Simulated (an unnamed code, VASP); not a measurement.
# WS2 (Tungstenite) in two plane-wave programs, part 2 of 2

Wanted: the spread between two codes on one cell, functional and k mesh. The cell is taken from a series of runs on this material, whose earlier steps may have relaxed, scaled, displaced or heated it; both programs get it as it stands. Other levels of theory on this material are compared in a session of their own.

VASP 6.6.1 and the unnamed code.

So far. Step 2 (unnamed code: single point, PBE with D3(BJ)): The run ends at a pressure of -0.42 GPa, with forces up to 0.12 eV/Å. Step 3 (VASP: single point, PBE with D3(BJ)): The run ends at a pressure of -1.20 GPa, with forces up to 0.19 eV/Å.

**5. VASP: single point, PBEsol with D3(BJ)**

Level of this step: PBEsol with D3(BJ), no spin polarisation; plane waves and PAW (W, S) (VASP).

With cell and atoms fixed, the geometry can't cause a difference; cores, projectors, grids and the points listed under the comparison can.

INCAR reads:

```
SYSTEM = WS2
PREC = Accurate
ENCUT = 600
EDIFF = 1E-06
NELM = 120
ISMEAR = 0
SIGMA = 0.01
LREAL = .FALSE.
ALGO = Normal
GGA = PS
IVDW = 12
NBANDS = 24
LASPH = .TRUE.
LORBIT = 11
LWAVE = .FALSE.
LCHARG = .FALSE.
ISIF = 2
GGA_COMPAT = .FALSE.
EFERMI = MIDGAP
KPAR = 2
```

POSCAR reads:

```
WS2
1.0
    3.1800000000      0.0000000000      0.0000000000
   -1.5900000000      2.7539607840      0.0000000000
    0.0000000000      0.0000000000     11.6000000000
W S
2 4
Direct
    0.3333333332      0.6666666668      0.2887931034
    0.6666666666      0.3333333334      0.7887931034
    0.3333333332      0.6666666668      0.6540948276
    0.6666666666      0.3333333334      0.1540948275
    0.3333333332      0.6666666668      0.9234913792
    0.6666666666      0.3333333334      0.4234913792
```

KPOINTS reads:

```
Automatic mesh
0
Gamma
12 12 2
0 0 0
```

PAW data sets: W and S (PBE family, release 64).

Launch:

```console
mpirun -np 2 vasp_std
```

Numbers of over 12 decimals in the logs are rounded to 6 here.

The log of the run:

```text
[banner, memory and clock lines left out]
running    2 mpi-ranks, on    1 nodes
[...]
|                                                                             |
|               ----> ADVICE to this user running VASP <----                  |
|                                                                             |
|     You enforced a specific xc type in the INCAR file but a different       |
|     [... a line on the potential file left out ...]
|     I HOPE YOU KNOW WHAT YOU ARE DOING!                                     |
|                                                                             |

 LDA part: xc-table for (Slater+PW92), standard interpolation
 POSCAR, INCAR and KPOINTS ok, starting setup
[...]
entering main loop
       N       E                     dE             d eps       ncg     rms          rms(c)
DAV:   1     0.201458025178E+03    0.20146E+03   -0.17887E+04  1824   0.150E+03
DAV:   2    -0.365387383997E+02   -0.23800E+03   -0.22916E+03  2440   0.309E+02
DAV:   3    -0.528754144592E+02   -0.16337E+02   -0.16198E+02  2472   0.740E+01
DAV:   4    -0.532414369141E+02   -0.36602E+00   -0.36525E+00  2456   0.125E+01
[...]
DAV:  12    -0.505295787640E+02    0.37962E-04   -0.37677E-04  2584   0.125E-01    0.509E-02
DAV:  13    -0.505295805222E+02   -0.17582E-05   -0.18880E-05  2408   0.265E-02    0.107E-02
DAV:  14    -0.505295798811E+02    0.64114E-06   -0.56384E-06  2392   0.122E-02
   1 F= -.52962779E+02 E0= -.52962779E+02  d E =0.000000E+00
```

From OUTCAR (step 5):

```text
 Edisp (eV)   -2.43320

  Total      -4.97603    -4.97603    -1.44318     0.00000    -0.00000     0.00000
  in kB     -78.47848   -78.47848   -22.76087     0.00000    -0.00000     0.00000
  external pressure =      -59.91 kB  Pullay stress =        0.00 kB

 POSITION                                       TOTAL-FORCE (eV/Angst)
 -----------------------------------------------------------------------------------
     -0.00000      1.83597      3.35000        -0.000000     -0.000000      0.000000
      1.59000      0.91799      9.15000        -0.000000     -0.000000      0.000000
     -0.00000      1.83597      7.58750         0.000000      0.000000      0.367239
      1.59000      0.91799      1.78750        -0.000000     -0.000000      0.367239
     -0.00000      1.83597     10.71250         0.000000      0.000000     -0.367239
      1.59000      0.91799      4.91250        -0.000000      0.000000     -0.367239
 -----------------------------------------------------------------------------------
    total drift:                                0.000001     -0.000001      0.000001

  FREE ENERGIE OF THE ION-ELECTRON SYSTEM (eV)
  ---------------------------------------------------
  free  energy   TOTEN  =       -52.9627787507 eV

  energy  without entropy=      -52.9627787507  energy(sigma->0) =      -52.96277875

[... 2 parts as in an earlier step ...]

[... 1 further part left out ...]
[key lines of the parts left out:]
E-fermi :   7.4229
```

The run ends at a pressure of -5.99 GPa, with forces up to 0.37 eV/Å.

**6. The unnamed code: single point, PBEsol with D3(BJ)**

The same cell, functional and mesh now go to the unnamed code, which takes its cutoff from its data sets.

The cell is taken from a series of runs on this material, whose earlier steps may have relaxed, scaled, displaced or heated it; both programs get it as it stands.

input.yaml reads:

```yaml
crystal:
  lattice:
    - [3.18, 0.0, 0.0]
    - [-1.59, 2.753960784, 0.0]
    - [0.0, 0.0, 11.6]
  atoms:
    - { symbol: W, position: [0.3333333333, 0.6666666667, 0.2887931034] }
    - { symbol: W, position: [0.6666666667, 0.3333333333, 0.7887931034] }
    - { symbol: S, position: [0.3333333333, 0.6666666667, 0.6540948276] }
    - { symbol: S, position: [0.6666666667, 0.3333333333, 0.1540948276] }
    - { symbol: S, position: [0.3333333333, 0.6666666667, 0.9234913793] }
    - { symbol: S, position: [0.6666666667, 0.3333333333, 0.4234913793] }
kpoints:
  mp_grid: { grid: [12, 12, 2] }
hamiltonian:
  xc: pbesol
  pseudopotentials: { kind: paw, source: dft }
  dispersion: d3bj
scf:
  occupations: { method: fixed }
  n_extra_bands: 6
  convergence: { dr2_threshold: 1.0e-09 }
output:
  eigenvalues: true
  forces: true
  stress: true
```

Launch:

```console
dft run input.yaml --threads 16 --pin off --max-ram 73728MiB --backend cpu --events-out ev --progress --plain --runs-dir out
```

The log of the run:

```text
[...]
Crystal: 6 atoms, lattice volume = 101.588 Å³
Basis set: ecut = 760 eV, 4811 PW (Γ), exchange–correlation on 64×64×240 points (8 copies of the dense FFT grid, shifted against one another)
Bands: 46, of which v1, the nominal top of the filled ones, is band 40 counted from 1 (39 counted from 0)
Symmetry: 24 space group operations
[...]
k-points: 38 of 288
[...]
k-point 0: bands = [... 36 lower, 11.8312, 12.9216, 13.2742, 14.3450, 16.2523, 16.2523, 16.2706, 16.2706, ... 2 higher]
  k-point 1: bands = [... 36 lower, 11.7670, 11.7670, 14.1105, 14.1105, 16.2374, 16.2374, 16.2374, 16.2374, ... 2 higher]
  k-point 2: bands = [... 36 lower, 11.8548, 12.9370, 13.2533, 13.9933, 16.1285, 16.1720, 16.2672, 16.2702, ... 2 higher]
  k-point 37: bands = [... 36 lower, 11.0180, 11.0180, 13.3541, 13.3541, 15.2180, 15.2180, 16.5697, 16.5697, ... 2 higher]
[key lines of the parts left out:]
SCF converged after 10 iterations
Free energy (F): -39051.884048 eV
Fermi energy:    14.344976 eV
P = ⅓ Tr σ = -5.5021 GPa (-55.021 kbar)
```

It took 2.2 s on 16 threads of Arm Neoverse V2, shared host; peak memory 1.4 GiB.

The run ends at a pressure of -5.50 GPa, with forces up to 0.33 eV/Å.

**7. Comparison**

What differs besides the data sets and the points named for the pairs above, as far as they apply: the data sets hold 80 valence electrons in the unnamed code (on PAW files that the input asks for by source) and 36 in VASP; the unnamed code makes its cores anew for this functional, VASP keeps those of its PBE data sets. Total energies have different zeros and are not compared.

Both answers:

| quantity | unnamed code | VASP | difference |
| --- | --- | --- | --- |
| pressure (GPa) | -5.50 | -5.99 | +0.49 |
| gap on the k mesh (eV) | 0.608 | 0.636 | -0.027 |

Forces (eV/Å; atoms numbered as in POSCAR):

| atom | unnamed code x, y, z | VASP x, y, z |
| --- | --- | --- |
| W1 | 0.000, 0.000, 0.000 | 0.000, 0.000, 0.000 |
| W2 | 0.000, 0.000, 0.000 | 0.000, 0.000, 0.000 |
| S3 | 0.000, 0.000, 0.331 | 0.000, 0.000, 0.367 |
| S4 | 0.000, 0.000, 0.331 | 0.000, 0.000, 0.367 |
| S5 | 0.000, 0.000, -0.331 | 0.000, 0.000, -0.367 |
| S6 | 0.000, 0.000, -0.331 | 0.000, 0.000, -0.367 |

The forces differ by 17 meV/Å r.m.s., which is 10.0 % of the r.m.s. force of 0.173 eV/Å (both taken over all components). A gap on the mesh is an upper bound, since the band edges may lie between its points; neither run holds spin-orbit coupling, which can move the band edges of a compound of W.

**8. What came out**

| Property | Result |
| --- | --- |
| r.m.s. force difference (single point, PBE with D3(BJ)) | 32 meV/Å |
| difference in pressure (single point, PBE with D3(BJ)) | 0.78 GPa |
| r.m.s. force difference (single point, PBEsol with D3(BJ)) | 17 meV/Å |

What this shows: The r.m.s. force difference is 32 meV/Å (single point, PBE with D3(BJ)), beyond the 12 meV/Å picked in this series as the mark of a large difference. The data sets hold unlike numbers of valence electrons (80 in the unnamed code and 36 in VASP), so part of the differences may come from the potentials. What causes the difference of the single point, PBE with D3(BJ) pair stays open here. What causes the difference of the single point, PBEsol with D3(BJ) pair stays open here. 7 further pairs of this series are not shown here. How closely two codes agree says nothing of how well the functional describes the real material.

[Lines on the potential files, build, host, timing and source positions are cut from VASP's logs without a mark.]

[Logs are printed without paths, hosts, clocks, repeated set-up lines and the standing remarks that a program may print on its own settings, such as how far it seeks lower states.]

[Hosts, paths, dates, database ids (printed as entryN), source tags and the programs' standing remarks are cut or masked in the printed files.]

[VASP runs that did not converge can be left out without a line of their own.]
